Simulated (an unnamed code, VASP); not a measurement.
# Cross-check of TlBr between VASP and the unnamed code, part 2 of 2

Wanted: the spread between two codes on one cell, functional and k mesh. The cell is taken from a series of VASP runs on this material, whose earlier steps may have relaxed, scaled or displaced it; both programs get it as it stands.

VASP 6.6.1 and the unnamed code.

So far. Step 2 (VASP: band structure, LDA): The run ends at a pressure of -2.37 GPa. Step 5 (unnamed code: single point, LDA): The run ends at a pressure of -2.35 GPa.

### 6. VASP: single point, LDA

Level of this step: LDA; plane waves and PAW (Tl_d, Br) (VASP).

The same cell, functional (in two slightly different forms), mesh and smearing now go to VASP, with its own data sets and cutoff.

File INCAR:

```
SYSTEM = TlBr
PREC = Accurate
ENCUT = 400
EDIFF = 1E-08
NELM = 100
ISMEAR = 0
SIGMA = 0.02
LREAL = .FALSE.
ALGO = Normal
GGA = CA
NBANDS = 16
LORBIT = 11
LWAVE = .FALSE.
LCHARG = .FALSE.
KPAR = 4
```

File POSCAR:

```
TlBr
1.0
    0.0000000000      3.3420420000      3.3420420000
    3.3420420000      0.0000000000      3.3420420000
    3.3420420000      3.3420420000      0.0000000000
Tl Br
1 1
Direct
    0.0000000000      0.0000000000      0.0000000000
    0.5000000000      0.5000000000      0.5000000000
```

File KPOINTS:

```
Automatic mesh
0
Gamma
8 8 8
0 0 0
```

File KPOINTS_OPT:

```
points round the band edges
26
Reciprocal
  0.5000000000   0.0000000000   0.0000000000 1
  0.5000000000   0.0000000000   0.0000000000 1
  0.5000000000  -0.0042552200  -0.0042552200 1
  0.5000000000   0.0042552200   0.0042552200 1
  0.4957447800   0.0000000000  -0.0042552200 1
  0.5042552200   0.0000000000   0.0042552200 1
  0.4957447800  -0.0042552200   0.0000000000 1
  0.5042552200   0.0042552200   0.0000000000 1
  0.5000000000  -0.0159570751  -0.0159570751 1
  0.5000000000   0.0159570751   0.0159570751 1
  0.4840429249   0.0000000000  -0.0159570751 1
  0.5159570751   0.0000000000   0.0159570751 1
  0.4840429249  -0.0159570751   0.0000000000 1
  0.5159570751   0.0159570751   0.0000000000 1
  0.5000000000  -0.0042552200  -0.0042552200 1
  0.5000000000   0.0042552200   0.0042552200 1
  0.4957447800   0.0000000000  -0.0042552200 1
  0.5042552200   0.0000000000   0.0042552200 1
  0.4957447800  -0.0042552200   0.0000000000 1
  0.5042552200   0.0042552200   0.0000000000 1
  0.5000000000  -0.0159570751  -0.0159570751 1
  0.5000000000   0.0159570751   0.0159570751 1
  0.4840429249   0.0000000000  -0.0159570751 1
  0.5159570751   0.0000000000   0.0159570751 1
  0.4840429249  -0.0159570751   0.0000000000 1
  0.5159570751   0.0159570751   0.0000000000 1
```

PAW data sets: Tl_d and Br (LDA family, release 64).

Launch:

```
$ mpirun -np 4 vasp_std
```

Numbers of over 12 decimals in the logs are rounded to 6 here.

Output:

```text
[... set-up lines as in an earlier step ...]
 entering main loop
       N       E                     dE             d eps       ncg     rms          rms(c)
DAV:   1     0.760745474470E+02    0.76075E+02   -0.84047E+03  1008   0.851E+02
DAV:   2    -0.359555993293E+01   -0.79670E+02   -0.78353E+02  1144   0.195E+02
DAV:   3    -0.665291206878E+01   -0.30574E+01   -0.30519E+01  1200   0.337E+01
DAV:   4    -0.667002719813E+01   -0.17115E-01   -0.17114E-01  1184   0.300E+00
[...]
DAV:  12    -0.645167723903E+01   -0.31051E-07   -0.10535E-06  1144   0.760E-03    0.355E-03
DAV:  13    -0.645167726726E+01   -0.28229E-07   -0.16942E-07  1168   0.233E-03    0.584E-04
DAV:  14    -0.645167727047E+01   -0.32082E-08   -0.66005E-09   944   0.441E-04
   1 F= -.64516773E+01 E0= -.64516773E+01  d E =-.543822E-12
 Start KPOINTS_OPT (optional k-point list driver)
k-point batch [1-26\26]
       N       E                     dE             ncg
DAV:   1    -0.710616855952E+03   -0.12946E+05      896
DAV:   2    -0.284999446406E+04   -0.21394E+04     1016
DAV:   3    -0.293327044209E+04   -0.83276E+02      944
DAV:   4    -0.293376128534E+04   -0.49084E+00     1208
DAV:   5    -0.293376594594E+04   -0.46606E-02      992
DAV:   6    -0.293376605571E+04   -0.10977E-03     1184
DAV:   7    -0.293376605900E+04   -0.32832E-05     1104
DAV:   8    -0.293376605910E+04   -0.10795E-06     1224
DAV:   9    -0.293376605911E+04   -0.32937E-08      880
```

From OUTCAR (step 6):

```text
  Total       -1.1047585     -1.1047585     -1.1047585      0.0000000      0.0000000     -0.0000000
  in kB      -23.7089443    -23.7089443    -23.7089443      0.0000000      0.0000000     -0.0000000
  external PRESSURE =     -23.7089443 kB  Pullay stress =       0.0000000 kB

 POSITION                                       TOTAL-FORCE (eV/Angst)
 -----------------------------------------------------------------------------------
      0.00000      0.00000      0.00000         0.000000      0.000000     -0.000000
      3.34204      3.34204      3.34204         0.000000      0.000000      0.000000
 -----------------------------------------------------------------------------------
    total drift:                                0.000000     -0.000000     -0.000000

  FREE ENERGIE OF THE ION-ELECTRON SYSTEM (eV)
  ---------------------------------------------------
  free  energy   TOTEN  =        -6.4516772705 eV

  energy  without entropy=       -6.4516772705  energy(sigma->0) =       -6.45167727

[... 1 part as in an earlier step ...]

[... 2 further parts left out ...]
[key lines of the parts left out:]
E-fermi :   1.2089
```

The run ends at a pressure of -2.37 GPa.

### 7. Side by side

Both answers:

```tsv
quantity	unnamed code	VASP	difference
pressure (GPa)	-2.35	-2.37	+0.02
gap on the k mesh (eV)	1.952	1.930	+0.022
```

A gap on the mesh is an upper bound, since the band edges may lie between its points; neither run holds spin-orbit coupling, which can move the band edges of a compound of Tl. The unnamed code's pressure holds a Pulay correction of 0.02 GPa; VASP's holds none.

### 8. The unnamed code: single point, LDA, spin-orbit coupling

A single point gives forces, pressure and levels at one fixed geometry, so differences don't come from the geometry; what else differs is listed under the comparison.

The cell is taken from a series of VASP runs on this material, whose earlier steps may have relaxed, scaled or displaced it; both programs get it as it stands.

File input.yaml:

```yaml
crystal:
  lattice:
    - [0.0, 3.342042, 3.342042]
    - [3.342042, 0.0, 3.342042]
    - [3.342042, 3.342042, 0.0]
  atoms:
    - { symbol: Tl, position: [0.0, 0.0, 0.0] }
    - { symbol: Br, position: [0.5, 0.5, 0.5] }
hamiltonian:
  xc: lda
  pseudopotentials: { kind: paw_fr }
magnetization:
  noncollinear: true
  spin_orbit: true
kpoints:
  mp_grid: { grid: [8, 8, 8] }
scf:
  occupations: { method: gaussian, width: 0.02 }
  n_extra_bands: 8
output:
  forces: true
  stress: true
  eigenvalues: true
```

Launch:

```
$ dft run input.yaml --threads 2 --pin off --max-ram 4608MiB --backend cpu --events-out ev --progress --plain --runs-dir out
```

Output:

```text
[...]
non-collinear run that drives no moment, with spin-orbit: no starting moment large enough to seed its density (crystal.atoms[].spin), no starting occupations that ask for one, no magnetisation constraint and no magnetic field, so the semilocal B_xc is pinned to zero
Crystal: 2 atoms, lattice volume = 74.656 Å³
Basis set: ecut = 420 eV, 1459 PW (Γ)
[...]
k-point 0: bands = [... 16 lower, 1.8700, 1.8700, 1.8700, 1.8700, 7.8693, 7.8693, 9.9065, 9.9065, ... 4 higher]
  k-point 1: bands = [... 16 lower, 1.8882, 1.8882, 2.0402, 2.0402, 7.3984, 7.3984, 8.9035, 8.9035, ... 4 higher]
  k-point 2: bands = [... 16 lower, 1.9351, 1.9351, 2.4955, 2.4955, 6.4001, 6.4001, 7.7934, 7.7934, ... 4 higher]
  k-point 28: bands = [... 16 lower, 0.7388, 0.7388, 2.4762, 2.4762, 6.6716, 6.6716, 8.1265, 8.1265, ... 4 higher]
[key lines of the parts left out:]
SCF converged after 7 iterations
Magnetization: |M| = 0.0000 μB,  M = (+0.0000, +0.0000, +0.0000) μB
Free energy (F): -13876.158325 eV
Fermi energy:    4.164417 eV
P = ⅓ Tr σ = -2.5381 GPa (-25.381 kbar)
```

Wall time 7.2 s (2 threads of Arm Neoverse N1, shared host); peak memory 0.47 GiB; 14 s of CPU time.

The run ends at a pressure of -2.54 GPa.

### 9. VASP: single point, LDA, spin-orbit coupling

The same cell, functional (in two slightly different forms), mesh and smearing now go to VASP, with its own data sets and cutoff.

INCAR: that of step 6 with these lines changed.

```diff
@@ -10,3 +10,8 @@
 GGA = CA
-NBANDS = 16
+LNONCOLLINEAR = .TRUE.
+MAGMOM = 0 0 0 0 0 0
+NBANDS = 32
+GGA_COMPAT = .FALSE.
+LASPH = .TRUE.
+LSORBIT = .TRUE.
 LORBIT = 11
```

POSCAR is that of step 6.

KPOINTS is that of step 6.

KPOINTS_OPT is that of step 6.

Launch:

```
$ mpirun -np 4 vasp_ncl
```

Output:

```text
[... set-up lines as in an earlier step ...]
 entering main loop
       N       E                     dE             d eps       ncg     rms          rms(c)
DAV:   1     0.928879449063E+02    0.92888E+02   -0.81273E+03  1936   0.869E+02
DAV:   2    -0.163439641621E+01   -0.94522E+02   -0.91253E+02  2232   0.211E+02
DAV:   3    -0.683493426265E+01   -0.52005E+01   -0.51715E+01  2240   0.420E+01
DAV:   4    -0.688256402257E+01   -0.47630E-01   -0.47623E-01  2168   0.467E+00
[...]
DAV:  14    -0.667762225078E+01    0.15728E-06   -0.45787E-07  2136   0.406E-03    0.113E-03
DAV:  15    -0.667762226477E+01   -0.13988E-07   -0.87309E-08  2144   0.142E-03    0.521E-04
DAV:  16    -0.667762226459E+01    0.17735E-09   -0.18410E-09  1376   0.307E-04
   1 F= -.66776223E+01 E0= -.66776223E+01  d E =-.538952E-21  mag=    -0.0000     0.0000     0.0000
 Start KPOINTS_OPT (optional k-point list driver)
k-point batch [1-26\26]
       N       E                     dE             ncg
DAV:   1    -0.500558701382E+03   -0.11292E+05     1728
DAV:   2    -0.296810256597E+04   -0.24675E+04     1912
DAV:   3    -0.310903660657E+04   -0.14093E+03     2016
DAV:   4    -0.311027948405E+04   -0.12429E+01     1984
[...]
DAV:   8    -0.311029611255E+04   -0.49199E-06     1968
DAV:   9    -0.311029611257E+04   -0.20518E-07     1608
DAV:  10    -0.311029611258E+04   -0.23138E-08     1400
```

OUTCAR, selected parts (step 9):

```text
  Total       -1.1695705     -1.1695705     -1.1695705      0.0000000      0.0000000      0.0000000
  in kB      -25.0998591    -25.0998591    -25.0998591      0.0000000      0.0000000      0.0000000
  external PRESSURE =     -25.0998591 kB  Pullay stress =       0.0000000 kB

 POSITION                                       TOTAL-FORCE (eV/Angst)
 -----------------------------------------------------------------------------------
      0.00000      0.00000      0.00000         0.000000      0.000000      0.000000
      3.34204      3.34204      3.34204        -0.000000     -0.000000     -0.000000
 -----------------------------------------------------------------------------------
    total drift:                               -0.000000     -0.000000     -0.000000

  FREE ENERGIE OF THE ION-ELECTRON SYSTEM (eV)
  ---------------------------------------------------
  free  energy   TOTEN  =        -6.6776222646 eV

  energy  without entropy=       -6.6776222646  energy(sigma->0) =       -6.67762226

 magnetization (x)
# of ion       s       p       d       tot
------------------------------------------
    1       -0.000  -0.000   0.000  -0.000
    2        0.000   0.000   0.000   0.000
--------------------------------------------------
tot         -0.000  -0.000   0.000  -0.000

 magnetization (y)
# of ion       s       p       d       tot
------------------------------------------
    1       -0.000  -0.000   0.000  -0.000
    2        0.000   0.000  -0.000   0.000
--------------------------------------------------
tot         -0.000  -0.000  -0.000  -0.000

 magnetization (z)
# of ion       s       p       d       tot
------------------------------------------
    1        0.000   0.000   0.000   0.000
    2        0.000   0.000   0.000   0.000
--------------------------------------------------
tot          0.000   0.000   0.000   0.000

[... 1 part as in an earlier step ...]

[... 2 further parts left out ...]
[key lines of the parts left out:]
E-fermi :   1.2543
```

VASP adds spin-orbit coupling inside the spheres on scalar-relativistic partial waves, which describe the 6p1/2 states imperfectly, so such gaps can be off by a tenth of an eV or more.

### 10. Side by side

What differs besides the data sets and the points named for the pairs above, as far as they apply: spin-orbit coupling enters by fully relativistic files in the unnamed code and inside the spheres in VASP. Total energies have different zeros and are not compared.

Both answers:

```tsv
quantity	unnamed code	VASP	difference
pressure (GPa)	-2.54	-2.51	-0.03
gap on the k mesh (eV)	1.710	1.747	-0.037
```

A gap on the mesh is an upper bound, since the band edges may lie between its points. The unnamed code's pressure holds a Pulay correction of 0.02 GPa; VASP's holds none.

### 11. Summary of results

```yaml
difference_in_gap_over_the_path_points_band_structure_lda: 0.023 eV
difference_in_gap_on_the_k_mesh_single_point_lda: 0.022 eV
difference_in_gap_on_the_k_mesh_single_point_lda_spin_orbit_coupling: -0.037 eV
```

The difference in gap on the k mesh is -0.037 eV (single point, LDA, spin-orbit coupling), within the 0.08 eV picked in this series as the mark of a large difference. 2 further runs of this series are not shown here. Such differences can come from data sets, numerical settings and the points named under the comparisons, not from the functional's error against experiment.

[Lines on the potential files, build, host, timing and source positions are cut from VASP's logs without a mark.]

[Logs are printed without paths, hosts, clocks, repeated set-up lines and the standing remarks that a program may print on its own settings, such as how far it seeks lower states.]

[Hosts, paths, dates, database ids (printed as entryN), source tags and the programs' standing remarks are cut or masked in the printed files.]
